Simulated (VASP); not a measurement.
A run of VASP 6.6.1:

File INCAR:

```
SYSTEM = YSb
AGGAC    = 0.0          
ALGO     = Normal         ! electronic algorithm
EDIFF    = 1E-6           ! SCF threshold, eV
EDIFFG   = -0.01          ! ionic threshold
ENCUT    = 600            ! plane-wave cutoff, eV
GGA      = BO             ! functional
IBRION   = 2              ! ionic algorithm
ISIF     = 3              ! what is computed and relaxed
ISMEAR   = -1             ! smearing method
LASPH    = .True.         ! aspherical terms in the spheres
LCHARG   = .False.        ! write CHGCAR
LREAL    = .False.        ! projectors in reciprocal space
LUSE_VDW = .True.       
LWAVE    = .False.        ! write WAVECAR
NELM     = 100            ! most SCF steps
NSW      = 40             ! ionic steps
PARAM1   = 0.1833333333 
PARAM2   = 0.22         
PREC     = Accurate       ! precision mode
SIGMA    = 0.05           ! smearing width, eV
```

The input KPOINTS:

```
k-points
0
Gamma
  8 8 8
  0 0 0
```

File POSCAR:

```
YSb
1.0
    0.0000000000      3.0950000000      3.0950000000
    3.0950000000      0.0000000000      3.0950000000
    3.0950000000      3.0950000000      0.0000000000
Sb Y
1 1
Direct
    0.0000000000      0.0000000000      0.0000000000
    0.5000000000      0.5000000000      0.5000000000
```

Potentials or basis: VASP PAW PBE potentials, release 64 (Sb, Y_sv).

The run is started by

```bash
$ cat potpaw_PBE.64/Sb/POTCAR potpaw_PBE.64/Y_sv/POTCAR > POTCAR
$ mpirun -np 1 vasp_std > vasp.out
```

Hardware: 1 thread of Intel(R) Xeon(R) Platinum 8259CL CPU @ 2.50GHz (Skylake/Cascade Lake) (shared host).

Question: How long does it take, and how much memory?

Answer: Run time: 4 min on 1 thread of Intel(R) Xeon(R) Platinum 8259CL CPU @ 2.50GHz (Skylake/Cascade Lake) (shared host), peak memory 0.48 GiB. Counts: scf iterations 27, k points 29, ion steps 3.
